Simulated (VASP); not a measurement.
# TaO3 (Pm-3m) in VASP: single point with r2SCAN

Aim: the single point of TaO3 with r2SCAN.

All numbers are computed with VASP 6.6.1; they aren't measurements. Logs are shortened: lines on timing, memory, paths and dates and some standing lists are left out, and cuts for length are marked.

## (1) The cell of the first run

Symmetry: Pm-3m, No. 221, cubic system. Conventional cell: a = 3.956 Å, b = 3.956 Å, c = 3.956 Å, α = 90.00°, β = 90.00°, γ = 90.00°. Around Ta (site symmetry m-3m) lie 6 O at 1.98 Å. Around O (site symmetry 4/mmm) lie 2 Ta at 1.98 Å.

The cell comes from a database or a generator and needn't be the stable form of this composition.

## (2) Single point, r2SCAN, collinear spin, typed start

POSCAR reads:

```
TaO3
1.0
    3.9562494449      0.0000000000      0.0000000000
    0.0000000000      3.9562494449      0.0000000000
    0.0000000000      0.0000000000      3.9562494449
Ta O
1 3
Direct
    0.5000000000      0.5000000000      0.5000000000
    0.0000000000      0.5000000000      0.5000000000
    0.5000000000      0.5000000000      0.0000000000
    0.5000000000      0.0000000000      0.5000000000
```

INCAR.step1 reads:

```
SYSTEM = TaO3
PREC     = Accurate       ! precision mode
ENCUT    = 520            ! plane-wave cutoff, eV
ISMEAR   = 0              ! smearing method
SIGMA    = 0.1            ! smearing width, eV
LREAL    = .False.        ! projectors in reciprocal space
LASPH    = .True.         ! aspherical terms in the spheres
NELM     = 150            ! most SCF steps
ISPIN    = 2              ! spin polarisation
MAGMOM   = 0 1 1 1        ! initial moments
LMAXMIX  = 4              ! l up to which the mixer works
NBANDS   = 26             ! bands
GGA      = PE             ! functional
ALGO     = Normal         ! electronic algorithm
EDIFF    = 1E-4           ! SCF threshold, eV
LWAVE    = .True.         ! write WAVECAR
LCHARG   = .False.        ! write CHGCAR
```

INCAR.step2 reads:

```
SYSTEM = TaO3
PREC     = Accurate       ! precision mode
ENCUT    = 520            ! plane-wave cutoff, eV
EDIFF    = 1E-6           ! SCF threshold, eV
ISMEAR   = 0              ! smearing method
SIGMA    = 0.1            ! smearing width, eV
LREAL    = .False.        ! projectors in reciprocal space
LASPH    = .True.         ! aspherical terms in the spheres
NELM     = 150            ! most SCF steps
ALGO     = Normal         ! electronic algorithm
ISIF     = 2              ! what is computed and relaxed
LWAVE    = .False.        ! write WAVECAR
LCHARG   = .False.        ! write CHGCAR
ISPIN    = 2              ! spin polarisation
MAGMOM   = 0 1 1 1        ! initial moments
LORBIT   = 11             ! projections on sites
LMAXMIX  = 4              ! l up to which the mixer works
METAGGA  = R2SCAN         ! meta-GGA
LMIXTAU  = .True.       
NBANDS   = 26             ! bands
ISTART   = 1
```

KPOINTS reads:

```
Automatic mesh
0
Gamma
  10 10 10
  0 0 0
```

Potentials or basis: VASP PAW PBE potentials, release 64 (Ta_pv, O).

Launch:

```console
$ cat potpaw_PBE.64/Ta_pv/POTCAR potpaw_PBE.64/O/POTCAR > POTCAR
$ cp INCAR.step1 INCAR
$ mpirun -np 1 vasp_std > vasp.out
$ cp INCAR.step2 INCAR
$ mpirun -np 1 vasp_std > vasp.out
```

OUTCAR:

```text
SYSTEM = TaO3
   PREC = Accurate
   ENCUT = 520
   EDIFF = 1E-6
   ISMEAR = 0
   LREAL = .False.
   LASPH = .True.
   NELM = 150
   ISIF = 2
   ISPIN = 2
   LORBIT = 11
   METAGGA = R2SCAN
   ISTART = 1

 ion  position               nearest neighbor table
   1  0.500  0.500  0.500-   2 1.98   3 1.98   4 1.98   3 1.98   4 1.98   2 1.98
   2  0.000  0.500  0.500-   1 1.98   1 1.98
   3  0.500  0.500  0.000-   1 1.98   1 1.98
   4  0.500  0.000  0.500-   1 1.98   1 1.98

  LATTYP: Found a simple cubic cell.
 ALAT       =     3.9562494449

  Lattice vectors:

 A1 = (   3.9562494449,   0.0000000000,   0.0000000000)
 A2 = (   0.0000000000,   3.9562494449,   0.0000000000)
 A3 = (   0.0000000000,   0.0000000000,   3.9562494449)

Analysis of symmetry for initial positions (statically):
=====================================================================
 Subroutine PRICEL returns:
 Original cell was already a primitive cell.

 Routine SETGRP: Setting up the symmetry group for a
 simple cubic supercell.

 Subroutine GETGRP returns: Found 48 space group operations
 (whereof 48 operations were pure point group operations)
 out of a pool of 48 trial point group operations.

The static configuration has the point symmetry O_h .

Analysis of symmetry for dynamics (positions and initial velocities):
=====================================================================
 Subroutine PRICEL returns:
 Original cell was already a primitive cell.

 Routine SETGRP: Setting up the symmetry group for a
 simple cubic supercell.

 Subroutine GETGRP returns: Found 48 space group operations
 (whereof 48 operations were pure point group operations)
 out of a pool of 48 trial point group operations.

The dynamic configuration has the point symmetry O_h .

Analysis of structural, dynamic, and magnetic symmetry:
=====================================================================
 Subroutine PRICEL returns:
 Original cell was already a primitive cell.

 Routine SETGRP: Setting up the symmetry group for a
 simple cubic supercell.

 Subroutine GETGRP returns: Found 48 space group operations
 (whereof 48 operations were pure point group operations)
 out of a pool of 48 trial point group operations.

The overall configuration has the point symmetry O_h .

 Subroutine INISYM returns: Found 48 space group operations
 (whereof 48 operations are pure point group operations),
 and found     1 'primitive' translations

----------------------------------------------------------------------------------------

                                     Primitive cell

  volume of cell :      61.9229

  direct lattice vectors                    reciprocal lattice vectors
     3.956249445  0.000000000  0.000000000     0.252764648  0.000000000  0.000000000
     0.000000000  3.956249445  0.000000000     0.000000000  0.252764648  0.000000000
     0.000000000  0.000000000  3.956249445     0.000000000  0.000000000  0.252764648

  length of vectors
     3.956249445  3.956249445  3.956249445     0.252764648  0.252764648  0.252764648

  position of ions in fractional coordinates (direct lattice)
     0.500000000  0.500000000  0.500000000
     0.000000000  0.500000000  0.500000000
     0.500000000  0.500000000  0.000000000
     0.500000000  0.000000000  0.500000000

  ion indices of the primitive-cell ions
   primitive index   ion index
                 1           1
                 2           2
                 3           3
                 4           4

----------------------------------------------------------------------------------------

 KPOINTS: Automatic mesh

Automatic generation of k-mesh.
 Grid dimensions read from file:
 generate k-points for:   10   10   10

 Generating k-lattice:

  Cartesian coordinates                     Fractional coordinates (reciprocal lattice)
     0.025276465  0.000000000  0.000000000     0.100000000  0.000000000  0.000000000
     0.000000000  0.025276465  0.000000000     0.000000000  0.100000000  0.000000000
     0.000000000  0.000000000  0.025276465     0.000000000  0.000000000  0.100000000

  Length of vectors
     0.025276465  0.025276465  0.025276465

  Shift w.r.t. Gamma in fractional coordinates (k-lattice)
     0.000000000  0.000000000  0.000000000

 Subroutine IBZKPT returns following result:
 ===========================================

 Found     56 irreducible k-points:

 Following reciprocal coordinates:
            Coordinates               Weight
  0.000000  0.000000  0.000000      1.000000
  0.100000  0.000000  0.000000      6.000000
  0.200000  0.000000  0.000000      6.000000
  0.300000  0.000000  0.000000      6.000000
  0.400000  0.000000  0.000000      6.000000
  0.500000  0.000000  0.000000      3.000000
[... 16 lines left out ...]
  0.200000  0.100000  0.100000     24.000000
  0.300000  0.100000  0.100000     24.000000
 [... further k-points ...]
   k-points           NKPTS =     56   k-points in BZ     NKDIM =     56   number of bands    NBANDS=     26
   number of dos      NEDOS =    301   number of ions     NIONS =      4
   total plane-waves  NPLWV =  27000
   dimension x,y,z NGX =    30 NGY =   30 NGZ =   30
   dimension x,y,z NGXF=    60 NGYF=   60 NGZF=   60
   ions per type =               1   3
   NGX,Y,Z   is equivalent  to a cutoff of  12.61, 12.61, 12.61 a.u.
   NGXF,Y,Z  is equivalent  to a cutoff of  25.21, 25.21, 25.21 a.u.
 SYSTEM =  TaO3
   PREC   = accura    normal or accurate (medium, high low for compatibility)
   ISTART =      1    job   : 0-new  1-cont  2-samecut
   ICHARG =      0    charge: 1-file 2-atom 10-const
   ISPIN  =      2    spin polarized calculation?
   LNONCOLLINEAR =      F non collinear calculations
   LSORBIT =      F    spin-orbit coupling
   LASPH  =      T    aspherical Exc in radial PAW
   ENCUT  =  520.0 eV  38.22 Ry    6.18 a.u.   7.36  7.36  7.36*2*pi/ulx,y,z
   NELM   =    150;   NELMIN=  2; NELMDL=  0     # of ELM steps
   EDIFF  = 0.1E-05   stopping-criterion for ELM
   LREAL  =      F    real-space projection
   EDIFFG = 0.1E-04   stopping-criterion for IOM
   NSW    =      0    number of steps for IOM
   IBRION =     -1    ionic relax: 0-MD 1-quasi-New 2-CG
   NFREE  =      0    steps in history (QN), initial steepest desc. (CG)
   ISIF   =      2    stress and relaxation
   ISYM   =      2    0-nonsym 1-usesym 2-fastsym
   POTIM  = 0.5000    time-step for ionic-motion
   TEBEG  =    0.0;   TEEND  =   0.0 temperature during run
   PSTRESS=    0.0 pullay stress
   NELECT =      29.0000    total number of electrons
   NUPDOWN=      -1.0000    fix difference up-down
   EMIN   =  10.00;   EMAX   =-10.00  energy-range for DOS
   EFERMI =   0.00;   METHOD = LEGACY
   ISMEAR =     0;   SIGMA  =   0.10  broadening in eV -4-tet -1-fermi 0-gaus
   EFERMI_NEDOS =   21; number of points for ismear=-14 and -15
   IALGO  =     38    algorithm
   IMIX   =      4    mixing-type and parameters
     AMIX     =   0.40;   BMIX     =  1.00
     AMIX_MAG =   1.60;   BMIX_MAG =  1.00
  volume/ion in A,a.u.               =      15.48       104.47
  Fermi-wavevector in a.u.,A,eV,Ry     =   1.271327  2.402459 21.990709  1.616272
  Thomas-Fermi vector in A             =   2.404266
   LORBIT       =     11    0 simple, 1 ext, 2 COOP (PROOUT), +10 PAW based schemes
   METAGGA = R2SCAN    functional components
   LHFCALC =     F    Hartree Fock is set to
   AEXX    =    0.0000 exact exchange contribution
   IVDW    =     0    specifies the selected vdW correction
   LEPSILON=     F    determine dielectric tensor
   LRPA    =     F    only Hartree local field effects (RPA)
 spin polarized calculation
 Gauss-broadening in eV      SIGMA  =   0.10
  energy-cutoff  :      520.00
  volume of cell :       61.92
 maximum number of plane-waves:      1743
 NGX is ok and might be reduce to    30
   NGX = 15   NGY = 15   NGZ = 15

 number of electron      28.9999986 magnetization       0.9999964

 Free energy of the ion-electron system (eV)
  ---------------------------------------------------
  ext. energy  EPLUGINS =         0.00000000
  ---------------------------------------------------
  free energy    TOTEN  =       -76.11571967 eV

  energy without entropy =      -76.10419081  energy(sigma->0) =      -76.10995524

 E-fermi :  -1.1279     XC(G=0):  -9.7332

 val. band max:       -1.1625635216   @ k =   0.5000   0.5000   0.2000
 cond. band min:      -1.1197469203   @ k =   0.3000   0.2000   0.0000
 fundamental gap:      0.0428166013
 Fermi energy:        -1.1278846205

 spin component 1

 k-point     1 :       0.0000    0.0000    0.0000
  band No.  band energies     occupation
      1     -36.0846      1.00000
      2     -36.0846      1.00000
      3     -36.0846      1.00000
      4     -20.0324      1.00000
      5     -19.4029      1.00000
      6     -19.4028      1.00000
[... 18 lines left out ...]
     25      13.9568      0.00000
     26      15.8235      0.00000

 k-point     2 :       0.1000    0.0000    0.0000
  band No.  band energies     occupation
      1     -36.0958      1.00000
      2     -36.0843      1.00000
      3     -36.0842      1.00000
      4     -19.9899      1.00000
      5     -19.4010      1.00000
      6     -19.3415      1.00000
[... 18 lines left out ...]
     25      14.6086      0.00000
[... 608 lines left out ...]
     25      13.9082      0.00000
     26      16.1983      0.00000

 k-point    24 :       0.3000    0.1000    0.1000
  band No.  band energies     occupation
      1     -36.1604      1.00000
      2     -36.0931      1.00000
      3     -36.0930      1.00000
      4     -19.7286      1.00000
      5     -19.3066      1.00000
      6     -18.8251      1.00000
[... 18 lines left out ...]
     25      14.3290      0.00000
     26      16.0884      0.00000

 [... further k-points ...]

 spin component 2

 k-point     1 :       0.0000    0.0000    0.0000
  band No.  band energies     occupation
      1     -36.1913      1.00000
      2     -36.1913      1.00000
      3     -36.1913      1.00000
      4     -19.3334      1.00000
      5     -18.6586      1.00000
      6     -18.6586      1.00000
[... 18 lines left out ...]
     25      16.0734      0.00000
     26      16.0734      0.00000

 k-point     2 :       0.1000    0.0000    0.0000
  band No.  band energies     occupation
      1     -36.2016      1.00000
      2     -36.1910      1.00000
      3     -36.1909      1.00000
      4     -19.2891      1.00000
      5     -18.6566      1.00000
      6     -18.5956      1.00000
[... 18 lines left out ...]
     25      14.0419      0.00000
[... 608 lines left out ...]
     25      13.9949      0.00000
     26      16.2678      0.00000

 k-point    24 :       0.3000    0.1000    0.1000
  band No.  band energies     occupation
      1     -36.2607      1.00000
      2     -36.1989      1.00000
      3     -36.1988      1.00000
      4     -19.0129      1.00000
      5     -18.5588      1.00000
      6     -18.0614      1.00000
[... 18 lines left out ...]
     25      14.4200      0.00000
     26      16.1274      0.00000

 [... further k-points ...]
[... 5 lines left out ...]
  --------------------------------------------------------------------------------------
  -------------------------------------------------------------------------------------
  Total       -1.3634784     -1.3634784     -1.3634784      0.0000000      0.0000000      0.0000000
  in kB      -35.2783165    -35.2783165    -35.2783165      0.0000000      0.0000000      0.0000000
  external PRESSURE =     -35.2783165 kB  Pullay stress =       0.0000000 kB

 VOLUME and BASIS-vectors are now :
 -----------------------------------------------------------------------------
  energy-cutoff  :      520.00
  volume of cell :       61.92
      direct lattice vectors                 reciprocal lattice vectors
     3.956249445  0.000000000  0.000000000     0.252764648  0.000000000  0.000000000
     0.000000000  3.956249445  0.000000000     0.000000000  0.252764648  0.000000000
     0.000000000  0.000000000  3.956249445     0.000000000  0.000000000  0.252764648

 POSITION                                       TOTAL-FORCE (eV/Angst)
 -----------------------------------------------------------------------------------
      1.97812      1.97812      1.97812         0.000000      0.000000      0.000000
      0.00000      1.97812      1.97812         0.000000      0.000000      0.000000
      1.97812      1.97812      0.00000         0.000000      0.000000      0.000000
      1.97812      0.00000      1.97812         0.000000      0.000000      0.000000
 -----------------------------------------------------------------------------------
    total drift:                                0.000000      0.000000     -0.000000

  FREE ENERGIE OF THE ION-ELECTRON SYSTEM (eV)
  ---------------------------------------------------
  free  energy   TOTEN  =       -76.1157196704 eV

  energy  without entropy=      -76.1041908146  energy(sigma->0) =      -76.10995524

 total charge

# of ion       s       p       d       tot
------------------------------------------
    1        0.361   6.364   2.005   8.730
    2        1.582   3.451   0.000   5.033
    3        1.582   3.451   0.000   5.033
    4        1.582   3.451   0.000   5.033
--------------------------------------------------
tot          5.107  16.717   2.005  23.830

 magnetization (x)

# of ion       s       p       d       tot
------------------------------------------
    1       -0.006  -0.009  -0.128  -0.143
    2        0.006   0.328   0.000   0.334
    3        0.006   0.328   0.000   0.334
    4        0.006   0.328   0.000   0.334
--------------------------------------------------
tot          0.012   0.976  -0.128   0.861
```

It took 6.5 min on 1 thread of Intel Xeon Platinum 8488C (Sapphire Rapids), shared host; peak memory 0.28 GiB.

Results:

| Property | Result |
| --- | --- |
| Free energy | -76.1157 eV |
| Pressure | -3.5 GPa |
| Band gap on the k mesh | none (metal or under the smearing width) |
| Net moment | 1.00 μB per cell |
| Site moments | Ta -0.14; O +0.33 μB |
| Valence electrons inside the program's atomic spheres | Ta 8.73; O 5.03 |

Caveat: the PAW data sets were made with another functional, which shifts forces and pressure a little. The run has no spin-orbit coupling, so splittings on Ta are missing.
